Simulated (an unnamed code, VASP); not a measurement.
# C (Graphite) in two plane-wave programs, part 2 of 3

Wanted: the spread between two codes on one cell, functional and k mesh. The cell is taken from a series of VASP runs on this material, whose earlier steps may have relaxed, scaled or displaced it; both programs get it as it stands.

VASP 6.6.1 and the unnamed code.

So far: Set-up; the unnamed code: zone-centre phonons, r2SCAN.

**3. VASP: zone-centre phonons, r2SCAN**

Level of this step: r2SCAN; plane waves and PAW (C) (VASP).

The same cell, functional, mesh and smearing now go to VASP, with its own data sets and cutoff.

Lines of VASP's logs that name or quote its potential files are left out.

The input, INCAR:

```
SYSTEM = C
PREC = Accurate
ENCUT = 520
EDIFF = 1E-08
NELM = 100
ISMEAR = 0
SIGMA = 0.05
LREAL = .FALSE.
ALGO = Normal
METAGGA = R2SCAN
LASPH = .TRUE.
NBANDS = 14
LORBIT = 11
LWAVE = .FALSE.
LCHARG = .FALSE.
KPAR = 4
IBRION = 6
NFREE = 2
POTIM = 0.015
ISIF = 2
NSW = 1
```

The input, POSCAR:

```
C
1.0
    2.4577244844      0.0000000000      0.0000000000
   -1.2288622422      2.1284518390      0.0000000000
    0.0000000000      0.0000000000      7.0433122911
C
4
Direct
    0.0000000000      0.0000000000      0.2500000000
    0.0000000000      0.0000000000      0.7500000000
    0.3333333333      0.6666666667      0.2500000000
    0.6666666667      0.3333333333      0.7500000000
```

The input, KPOINTS:

```
Automatic mesh
0
Gamma
20 20 6
0 0 0
```

The projector-augmented-wave data sets are C (PBE family, release 64).

Run with:

```console
> mpirun -np 4 vasp_std
```

Numbers of over 12 decimals in the logs are rounded to 6 here.

Log:

```text
[banner, memory and clock lines left out]
running    4 mpi-ranks, on    1 nodes
 distrk:  each k-point on    1 cores,    4 groups
 distr:  one band on    1 cores,    1 groups

 POSCAR found type information on POSCAR C
 POSCAR found :  1 types and       4 ions
|                                                                             |
|               ----> ADVICE to this user running VASP <----                  |
|                                                                             |
|     You enforced a specific xc type in the INCAR file but a different       |
|     [... a line on the potential file left out ...]
|     I HOPE YOU KNOW WHAT YOU ARE DOING!                                     |
|                                                                             |

 LDA part: xc-table for (None), standard interpolation
 POSCAR, INCAR and KPOINTS ok, starting setup
 FFT: planning ... GRIDC
 FFT: planning ... GRID_SOFT
 FFT: planning ... GRID
 WAVECAR not read
 entering main loop
       N       E                     dE             d eps       ncg     rms          rms(c)
DAV:   1     0.352434367501E+02    0.35243E+02   -0.81927E+03  4936   0.107E+03
DAV:   2    -0.422645696966E+02   -0.77508E+02   -0.70562E+02  6798   0.211E+02
DAV:   3    -0.455087456573E+02   -0.32442E+01   -0.32229E+01  6380   0.416E+01
DAV:   4    -0.455427579354E+02   -0.34012E-01   -0.33986E-01  6096   0.494E+00
DAV:   5    -0.455434534761E+02   -0.69554E-03   -0.69527E-03  6442   0.673E-01    0.827E+00
DAV:   6    -0.402061051494E+02    0.53373E+01   -0.10758E+00  5402   0.730E+00    0.587E+00
DAV:   7    -0.397437532662E+02    0.46235E+00   -0.12405E+00  5444   0.752E+00    0.186E+00
DAV:   8    -0.397514247126E+02   -0.76714E-02   -0.36094E-02  6116   0.131E+00    0.662E-01
DAV:   9    -0.397537190744E+02   -0.22944E-02   -0.16718E-03  5374   0.346E-01    0.409E-02
DAV:  10    -0.397537794562E+02   -0.60382E-04   -0.32686E-05  6362   0.504E-02    0.325E-02
DAV:  11    -0.397537948911E+02   -0.15435E-04   -0.84101E-06  5384   0.235E-02    0.129E-03
DAV:  12    -0.397537949757E+02   -0.84563E-07   -0.22154E-07  6594   0.359E-03    0.103E-03
DAV:  13    -0.397537949129E+02    0.62801E-07   -0.84323E-09  4440   0.798E-04    0.642E-04
DAV:  14    -0.397537947860E+02    0.12692E-06   -0.59973E-09  4306   0.783E-04    0.107E-04
DAV:  15    -0.397537947918E+02   -0.58744E-08   -0.38992E-10  3466   0.194E-04
   1 F= -.39753795E+02 E0= -.39753795E+02  d E =-.318004E-16
[... from here on, the cycles between the ionic steps are left out ...]
   2 F= -.39747451E+02 E0= -.39747451E+02  d E =-.361746E-14
   3 F= -.39747451E+02 E0= -.39747451E+02  d E =-.358499E-14
   4 F= -.39751837E+02 E0= -.39751837E+02  d E =-.290556E-16
   5 F= -.39751837E+02 E0= -.39751837E+02  d E =-.290553E-16
   6 F= -.39747456E+02 E0= -.39747456E+02  d E =-.151980E-15
   7 F= -.39747456E+02 E0= -.39747456E+02  d E =-.148209E-15
   8 F= -.39751839E+02 E0= -.39751839E+02  d E =-.280135E-16
 Finite differences progress:
  Degree of freedom:   4/  4
  Displacement:        1/  2
  Total:               7/  8
 bond charge predicted
       N       E                     dE             d eps       ncg     rms          rms(c)
DAV:   1    -0.397481992548E+02    0.36397E-02   -0.16392E+00  6794   0.996E+00    0.253E-01
DAV:   2    -0.397518990356E+02   -0.36998E-02   -0.11766E-02  7766   0.104E+00    0.155E-01
DAV:   3    -0.397518192104E+02    0.79825E-04   -0.92255E-04  8636   0.305E-01    0.301E-02
DAV:   4    -0.397518336498E+02   -0.14439E-04   -0.22037E-04  7754   0.111E-01    0.159E-02
DAV:   5    -0.397518385063E+02   -0.48565E-05   -0.67100E-06  8276   0.250E-02    0.469E-03
DAV:   6    -0.397518389556E+02   -0.44931E-06   -0.76016E-07  8174   0.862E-03    0.123E-03
DAV:   7    -0.397518389761E+02   -0.20462E-07   -0.58688E-08  7754   0.213E-03    0.318E-04
DAV:   8    -0.397518389781E+02   -0.20561E-08   -0.86005E-09  5728   0.794E-04
   9 F= -.39751839E+02 E0= -.39751839E+02  d E =-.279964E-16
 Finite differences progress:
  Degree of freedom:   4/  4
  Displacement:        2/  2
  Total:               8/  8
```

Hardware: 4 MPI ranks of Intel Xeon Platinum 8488C (Sapphire Rapids), shared host.

OUTCAR, selected parts (step 3):

```text
ion  position               nearest neighbor table
   1  0.000  0.000  0.250-   3 1.42   3 1.42   3 1.42
   2  0.000  0.000  0.750-   4 1.42   4 1.42   4 1.42
   3  0.333  0.667  0.250-   1 1.42   1 1.42   1 1.42
   4  0.667  0.333  0.750-   2 1.42   2 1.42   2 1.42

  LATTYP: Found a hexagonal cell.
 ALAT       =     2.4577244844
 C/A-ratio  =     2.8657859479

 Subroutine GETGRP returns: Found 24 space group operations
 (whereof 12 operations were pure point group operations)

The static configuration has the point symmetry D_3d.
 The point group associated with its full space group is D_6h.

 Found    176 irreducible k-points:

   k-points           NKPTS =    176   k-points in BZ     NKDIM =    176   number of bands    NBANDS=     14

   dimension x,y,z NGX =    18 NGY =   18 NGZ =   54
   dimension x,y,z NGXF=    36 NGYF=   36 NGZF=  108

   ENCUT  =  520.0 eV  38.22 Ry    6.18 a.u.   4.57  4.57 13.10*2*pi/ulx,y,z

   NELECT =      16.0000    total number of electrons

 k-points in reciprocal lattice and weights: Automatic mesh
   0.00000000  0.00000000  0.00000000       0.000
   0.05000000  0.00000000  0.00000000       0.003
   0.10000000  0.00000000  0.00000000       0.003
   0.15000000  0.00000000  0.00000000       0.003
   0.20000000  0.00000000  0.00000000       0.003
   0.25000000  0.00000000  0.00000000       0.003
   0.30000000  0.00000000  0.00000000       0.003
   0.35000000  0.00000000  0.00000000       0.003
   0.40000000  0.00000000  0.00000000       0.003
[...]
13      13.2722      0.00000
    ...

 k-point     3 :       0.1000    0.0000    0.0000
  band No.  band energies     occupation
    ...
      4      -2.7257      2.00000
      5       0.0463      2.00000
      6       0.0716      2.00000
      7       0.5335      2.00000
      8       0.5533      2.00000
      9       8.5918      0.00000
     10      13.0403      0.00000
     11      13.1152      0.00000
     12      14.0193      0.00000
     13      14.0538      0.00000
    ...

 k-point     4 :       0.1500    0.0000    0.0000
  band No.  band energies     occupation
    ...
      4      -2.3656      2.00000
      5      -1.0283      2.00000
      6      -0.9907      2.00000
      7       0.0154      2.00000
      8       0.0399      2.00000
      9       8.9731      0.00000
     10      12.9945      0.00000
     11      13.1164      0.00000
     12      14.6002      0.00000
     13      14.7657      0.00000
    ...

 k-point     5 :       0.2000    0.0000    0.0000
  band No.  band energies     occupation
    ...
      4      -2.3109      2.00000
      5      -2.2598      2.00000
      6      -1.8675      2.00000
      7      -0.5567      2.00000
      8      -0.5286      2.00000
      9       9.5060      0.00000
     10      12.8405      0.00000
     11      13.0138      0.00000
     12      13.3455      0.00000
     13      13.7236      0.00000
    ...

  Total        0.0179313      0.0179313     -0.0157826      0.0000000      0.0000000      0.0000000
  in kB        0.7797395      0.7797395     -0.6863037      0.0000000      0.0000000      0.0000000
  external PRESSURE =       0.2910584 kB  Pullay stress =       0.0000000 kB

  energy-cutoff  :      520.00
  volume of cell :       36.84
      direct lattice vectors                 reciprocal lattice vectors
     2.457724484  0.000000000  0.000000000     0.406880432  0.234912527  0.000000000
    -1.228862242  2.128451839  0.000000000     0.000000000  0.469825054  0.000000000
     0.000000000  0.000000000  7.043312291     0.000000000  0.000000000  0.141978654

 POSITION                                       TOTAL-FORCE (eV/Angst)
 -----------------------------------------------------------------------------------
      0.00000      0.00000      1.76083         0.000000      0.000000     -0.257502
      0.00000      0.00000      5.28248        -0.000000      0.000000     -0.001978
     -0.00000      1.41897      1.74583        -0.000000     -0.000000      0.260753
      1.22886      0.70948      5.28248         0.000000     -0.000000     -0.001273
 -----------------------------------------------------------------------------------
    total drift:                                0.000000      0.000000      0.000457

  FREE ENERGIE OF THE ION-ELECTRON SYSTEM (eV)
  ---------------------------------------------------
  free  energy   TOTEN  =       -39.7518389781 eV

  energy  without entropy=      -39.7518389781  energy(sigma->0) =      -39.75183898

 Eigenvectors and eigenvalues of the dynamical matrix
 ----------------------------------------------------

   1 f  =   47.976555 THz   301.445586 2PiTHz 1600.325617 cm-1   198.414999 meV
             X         Y         Z           dx          dy          dz
      0.000000  0.000000  1.760828    -0.000006    0.499999    0.000000
      0.000000  0.000000  5.282484    -0.000006    0.499999   -0.000000
     -0.000000  1.418968  1.760828     0.000006   -0.500001   -0.000000
      1.228862  0.709484  5.282484     0.000006   -0.500001    0.000000

   2 f  =   47.976555 THz   301.445586 2PiTHz 1600.325617 cm-1   198.414999 meV
             X         Y         Z           dx          dy          dz
      0.000000  0.000000  1.760828    -0.499999   -0.000006    0.000000
      0.000000  0.000000  5.282484    -0.499999   -0.000006    0.000000
     -0.000000  1.418968  1.760828     0.500001    0.000006    0.000000
      1.228862  0.709484  5.282484     0.500001    0.000006    0.000000

   3 f  =   47.825808 THz   300.498413 2PiTHz 1595.297234 cm-1   197.791560 meV
             X         Y         Z           dx          dy          dz
      0.000000  0.000000  1.760828    -0.000004    0.500198   -0.000000
      0.000000  0.000000  5.282484     0.000004   -0.500198    0.000000
     -0.000000  1.418968  1.760828     0.000004   -0.499801   -0.000000
      1.228862  0.709484  5.282484    -0.000004    0.499801   -0.000000

   4 f  =   47.825808 THz   300.498413 2PiTHz 1595.297234 cm-1   197.791560 meV
             X         Y         Z           dx          dy          dz
      0.000000  0.000000  1.760828    -0.500198   -0.000004   -0.000000
      0.000000  0.000000  5.282484     0.500198    0.000004   -0.000000
     -0.000000  1.418968  1.760828     0.499801    0.000004   -0.000000
      1.228862  0.709484  5.282484    -0.499801   -0.000004   -0.000000

   5 f  =   26.549897 THz   166.817922 2PiTHz  885.609233 cm-1   109.801501 meV
             X         Y         Z           dx          dy          dz
      0.000000  0.000000  1.760828    -0.000000    0.000000   -0.500335
      0.000000  0.000000  5.282484     0.000000   -0.000000   -0.500335
     -0.000000  1.418968  1.760828    -0.000000   -0.000000    0.499665
      1.228862  0.709484  5.282484     0.000000   -0.000000    0.499665

   6 f  =   26.483652 THz   166.401693 2PiTHz  883.399540 cm-1   109.527534 meV
             X         Y         Z           dx          dy          dz
      0.000000  0.000000  1.760828    -0.000000   -0.000000   -0.499529
      0.000000  0.000000  5.282484     0.000000    0.000000    0.499529
     -0.000000  1.418968  1.760828    -0.000000    0.000000    0.500470
      1.228862  0.709484  5.282484     0.000000    0.000000   -0.500470

   7 f  =    2.847333 THz    17.890324 2PiTHz   94.976820 cm-1    11.775620 meV
             X         Y         Z           dx          dy          dz
      0.000000  0.000000  1.760828     0.000000   -0.000000   -0.500470
      0.000000  0.000000  5.282484    -0.000000    0.000000    0.500470
     -0.000000  1.418968  1.760828     0.000000   -0.000000   -0.499529
      1.228862  0.709484  5.282484    -0.000000    0.000000    0.499529

   8 f  =    0.897166 THz     5.637060 2PiTHz   29.926234 cm-1     3.710378 meV
             X         Y         Z           dx          dy          dz
      0.000000  0.000000  1.760828    -0.025057   -0.499173    0.000000
      0.000000  0.000000  5.282484     0.025057    0.499173    0.000000
     -0.000000  1.418968  1.760828    -0.025077   -0.499569    0.000000
      1.228862  0.709484  5.282484     0.025077    0.499569    0.000000

   9 f  =    0.897166 THz     5.637060 2PiTHz   29.926234 cm-1     3.710378 meV
             X         Y         Z           dx          dy          dz
      0.000000  0.000000  1.760828     0.499173   -0.025057   -0.000000
      0.000000  0.000000  5.282484    -0.499173    0.025057   -0.000000
     -0.000000  1.418968  1.760828     0.499569   -0.025077   -0.000000
      1.228862  0.709484  5.282484    -0.499569    0.025077   -0.000000

  10 f/i=    0.000116 THz     0.000728 2PiTHz    0.003863 cm-1     0.000479 meV
             X         Y         Z           dx          dy          dz
      0.000000  0.000000  1.760828    -0.208098   -0.454639   -0.000000
      0.000000  0.000000  5.282484    -0.208098   -0.454639   -0.000000
     -0.000000  1.418968  1.760828    -0.208097   -0.454637   -0.000000
      1.228862  0.709484  5.282484    -0.208097   -0.454637   -0.000000

  11 f/i=    0.000116 THz     0.000728 2PiTHz    0.003863 cm-1     0.000479 meV
             X         Y         Z           dx          dy          dz
      0.000000  0.000000  1.760828    -0.454639    0.208098   -0.000000
      0.000000  0.000000  5.282484    -0.454639    0.208098   -0.000000
     -0.000000  1.418968  1.760828    -0.454637    0.208097   -0.000000
      1.228862  0.709484  5.282484    -0.454637    0.208097   -0.000000

  12 f/i=    0.017804 THz     0.111865 2PiTHz    0.593874 cm-1     0.073631 meV
             X         Y         Z           dx          dy          dz
      0.000000  0.000000  1.760828     0.000000    0.000000   -0.499665
      0.000000  0.000000  5.282484     0.000000    0.000000   -0.499665
     -0.000000  1.418968  1.760828     0.000000    0.000000   -0.500335
      1.228862  0.709484  5.282484     0.000000    0.000000   -0.500335

 ELASTIC MODULI CONTR FROM IONIC RELAXATION (kBar)
 Direction    XX          YY          ZZ          XY          YZ          ZX
 --------------------------------------------------------------------------------
 XX        -205.3924    205.3924      0.0000      0.0000     -0.0000     -0.0000
 YY         205.3924   -205.3924     -0.0000     -0.0000      0.0000      0.0000
 ZZ           0.0000     -0.0000     -0.0000     -0.0000      0.0000      0.0000
 XY           0.0000     -0.0000     -0.0000   -205.3924     -0.0000     -0.0000
 YZ          -0.0000      0.0000      0.0000     -0.0000     -0.0000     -0.0000
 ZX          -0.0000      0.0000      0.0000     -0.0000     -0.0000     -0.0000
 --------------------------------------------------------------------------------

 total charge
# of ion       s       p       d       tot
------------------------------------------
    1        0.879   1.784   0.000   2.662
    2        0.879   1.784   0.000   2.662
    3        0.878   1.786   0.000   2.665
    4        0.878   1.786   0.000   2.665
--------------------------------------------------
tot          3.514   7.140   0.000  10.654

[... 1 further part left out ...]
```

The last energy, forces, stress and levels in OUTCAR belong to the last displaced cell, not to the cell of POSCAR.

**4. Comparison**

Known differences besides the potentials themselves: VASP keeps PBE cores, the unnamed code makes them for the functional; the cutoff is 500 eV in the unnamed code and 520 eV in VASP; VASP uses finite displacements, the unnamed code perturbation theory. Total energies have different zeros and are not compared.

The two programs side by side:

| quantity | unnamed code | VASP | difference |
| --- | --- | --- | --- |
| optical mode 1 to 2 (cm⁻¹) | 34.3 | 29.9 | +4.3 |
| optical mode 3 (cm⁻¹) | 95.0 | 95.0 | +0.00 % |
| optical mode 4 (cm⁻¹) | 887.8 | 883.4 | +0.50 % |
| optical mode 5 (cm⁻¹) | 889.7 | 885.6 | +0.46 % |
| optical mode 6 to 7 (cm⁻¹) | 1593.4 | 1595.3 | -0.12 % |
| optical mode 8 to 9 (cm⁻¹) | 1598.5 | 1600.3 | -0.11 % |

Modes are paired by rising frequency and degeneracy, not by their patterns, so a pair may still set unlike modes beside each other.

[end of part 2 of 3]

[Lines on the potential files, build, host, timing and source positions are cut from VASP's logs without a mark.]

[Logs are printed without paths, hosts, clocks, repeated set-up lines and the standing remarks that a program may print on its own settings, such as how far it seeks lower states.]

[Hosts, paths, dates, database ids (printed as entryN), source tags and the programs' standing remarks are cut or masked in the printed files.]
